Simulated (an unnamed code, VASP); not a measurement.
# In5Cl9 (R-3c) in two plane-wave programs, part 3 of 3

Aim: how closely do two programs agree when they are given the same cell, functional and k mesh? Of the first pair: The structure shown is the start of the unnamed-code relaxation below; VASP solves that cell, so the two are compared at the walk's first step.

VASP 6.6.1 and the unnamed code.

So far. Step 3 (VASP: single point, LDA, start cell, pair 1): The run ends at a pressure of -2.65 GPa, with forces up to 0.15 eV/Å.

## (6) VASP: single point, LDA, relaxed cell, pair 2

Level of this step: LDA; plane waves and PAW (In_d, Cl) (VASP).

The same cell, functional (in two slightly different forms), mesh and smearing now go to VASP, with its own data sets.

INCAR reads:

```
SYSTEM = In5Cl9
PREC = Accurate
ENCUT = 500
EDIFF = 1E-06
NELM = 120
ISMEAR = -1
SIGMA = 0.01
LREAL = .FALSE.
ALGO = Normal
GGA = PW92
NBANDS = 148
LORBIT = 11
LWAVE = .FALSE.
LCHARG = .FALSE.
ISIF = 2
LASPH = .TRUE.
GGA_COMPAT = .FALSE.
EFERMI = MIDGAP
KPAR = 4
```

POSCAR reads:

```
In5Cl9
1.0
    5.9863248471      3.4562062776      5.5884265669
   -5.9863248471      3.4562062776      5.5884265669
    0.0000000000     -6.9124125082      5.5884265959
In Cl
10 18
Direct
    0.1441682524      0.1441682524      0.1441682524
    0.3558317476      0.3558317476      0.3558317476
    0.8558317476      0.8558317476      0.8558317476
    0.6441682524      0.6441682524      0.6441682524
    0.5664814072      0.2500000000      0.9335185928
    0.2500000000      0.9335185928      0.5664814072
    0.9335185928      0.5664814072      0.2500000000
    0.4335185928      0.7500000000      0.0664814072
    0.7500000000      0.0664814072      0.4335185928
    0.0664814072      0.4335185928      0.7500000000
    0.4078601024      0.5710183842      0.7720524563
    0.5710183842      0.7720524563      0.4078601024
    0.7720524563      0.4078601024      0.5710183842
    0.7279475437      0.9289816158      0.0921398976
    0.9289816158      0.0921398976      0.7279475437
    0.0921398976      0.7279475437      0.9289816158
    0.5921398976      0.4289816158      0.2279475437
    0.4289816158      0.2279475437      0.5921398976
    0.2279475437      0.5921398976      0.4289816158
    0.2720524563      0.0710183842      0.9078601024
    0.2500000000      0.4104637239      0.0895362761
    0.0895362761      0.2500000000      0.4104637239
    0.4104637239      0.0895362761      0.2500000000
    0.7500000000      0.5895362761      0.9104637239
    0.9104637239      0.7500000000      0.5895362761
    0.5895362761      0.9104637239      0.7500000000
    0.9078601024      0.2720524563      0.0710183842
    0.0710183842      0.9078601024      0.2720524563
```

KPOINTS reads:

```
Automatic mesh
0
Gamma
3 3 3
0 0 0
```

The projector-augmented-wave data sets are In_d and Cl (LDA family, release 64).

Run with:

```
$ mpirun -np 4 vasp_std
```

Log:

```text
[banner, memory and clock lines left out]
running    4 mpi-ranks, on    1 nodes
[...]
[... a notice as in an earlier step ...]

 [... a notice as in an earlier step ...]

 LDA part: xc-table for (Slater(with rela. corr.)+PW92), standard interpolation
 POSCAR, INCAR and KPOINTS ok, starting setup
[...]
entering main loop
       N       E                     dE             d eps       ncg     rms          rms(c)
DAV:   1     0.334567667535E+04    0.33457E+04   -0.10482E+05  1784   0.188E+03
DAV:   2     0.679826925171E+03   -0.26658E+04   -0.26052E+04  1824   0.519E+02
DAV:   3    -0.205463923578E+02   -0.70037E+03   -0.66372E+03  2148   0.251E+02
DAV:   4    -0.100924003911E+03   -0.80378E+02   -0.79392E+02  2344   0.825E+01
[...]
DAV:  13    -0.992108929804E+02   -0.18862E-05   -0.10150E-04  2736   0.416E-02    0.351E-02
DAV:  14    -0.992108938551E+02   -0.87470E-06   -0.12101E-05  2024   0.147E-02    0.208E-02
DAV:  15    -0.992108931343E+02    0.72079E-06   -0.29356E-06  1592   0.105E-02
   1 F= -.99210893E+02 E0= -.99210893E+02  d E =0.000000E+00
```

Parts of OUTCAR (step 6):

```text
  Total       -0.2217283     -0.2217283     -0.2085563      0.0000000      0.0000000      0.0000000
  in kB       -0.5120720     -0.5120720     -0.4816518      0.0000000      0.0000000      0.0000000
  external PRESSURE =      -0.5019320 kB  Pullay stress =       0.0000000 kB

 POSITION                                       TOTAL-FORCE (eV/Angst)
 -----------------------------------------------------------------------------------
      0.00000      0.00000      2.41702        -0.000000     -0.000000     -0.013991
      0.00000      0.00000      5.96562        -0.000000      0.000000      0.013991
      0.00000      0.00000     14.34826        -0.000000      0.000000      0.013991
      0.00000      0.00000     10.79966        -0.000000     -0.000000     -0.013991
      1.89456     -3.63094      9.77975         0.002032      0.003520     -0.000000
     -4.09176      0.17473      9.77975         0.002032     -0.003520      0.000000
      2.19720      3.45621      9.77975        -0.004065      0.000000     -0.000000
     -1.89456      3.63094      6.98553        -0.002032     -0.003520      0.000000
      4.09176     -0.17473      6.98553        -0.002032      0.003520     -0.000000
     -2.19720     -3.45621      6.98553         0.004065      0.000000     -0.000000
     -0.97672     -1.95354      9.78495         0.001611      0.003420     -0.000008
     -1.20346      1.82263      9.78495         0.002156     -0.003106     -0.000008
      2.18017      0.13091      9.78495        -0.003768     -0.000315     -0.000008
     -1.20346      5.08978      9.77454         0.002156      0.003106      0.000008
[...]
-----------------------------------------------------------------------------------
    total drift:                                0.000000      0.000000     -0.000000

  FREE ENERGIE OF THE ION-ELECTRON SYSTEM (eV)
  ---------------------------------------------------
  free  energy   TOTEN  =       -99.2108931343 eV

  energy  without entropy=      -99.2108931343  energy(sigma->0) =      -99.21089313

[... 1 part as in an earlier step ...]

[... 2 further parts left out ...]
[key lines of the parts left out:]
E-fermi :   3.8866
```

The run ends at a pressure of -0.05 GPa, with forces up to 0.014 eV/Å.

## (7) Side by side

What differs besides the data sets and the points named for the pairs above, as far as they apply: the cutoff is 420 eV in the unnamed code and 500 eV in VASP; the unnamed code's pressure holds a Pulay correction, VASP's none. Total energies have different zeros and are not compared.

Compared:

```csv
quantity,unnamed code,VASP,difference
pressure (GPa),0.00,-0.05,+0.05
gap on the k mesh (eV),2.392,2.405,-0.013
```

The largest component of a force difference here is 13 meV/Å. A gap on the mesh is an upper bound, since the band edges may lie between its points.

## (8) What came out

| Property | Result |
| --- | --- |
| r.m.s. force difference (single point, LDA, start cell, pair 1) | 2.3 meV/Å |
| difference in gap on the k mesh (single point, LDA, relaxed cell, pair 2) | -0.013 eV |

The r.m.s. force difference is 2.3 meV/Å (single point, LDA, start cell, pair 1), within the 12 meV/Å picked in this series as the mark of a large difference. How closely two codes agree says nothing of how well the functional describes the real material.

[Lines on the potential files, build, host, timing and source positions are cut from VASP's logs without a mark.]

[Logs are printed without paths, hosts, clocks, repeated set-up lines and the standing remarks that a program may print on its own settings, such as how far it seeks lower states.]

[Hosts, paths, dates, database ids (printed as entryN), source tags and the programs' standing remarks are cut or masked in the printed files.]

[VASP runs that did not converge can be left out without a line of their own.]
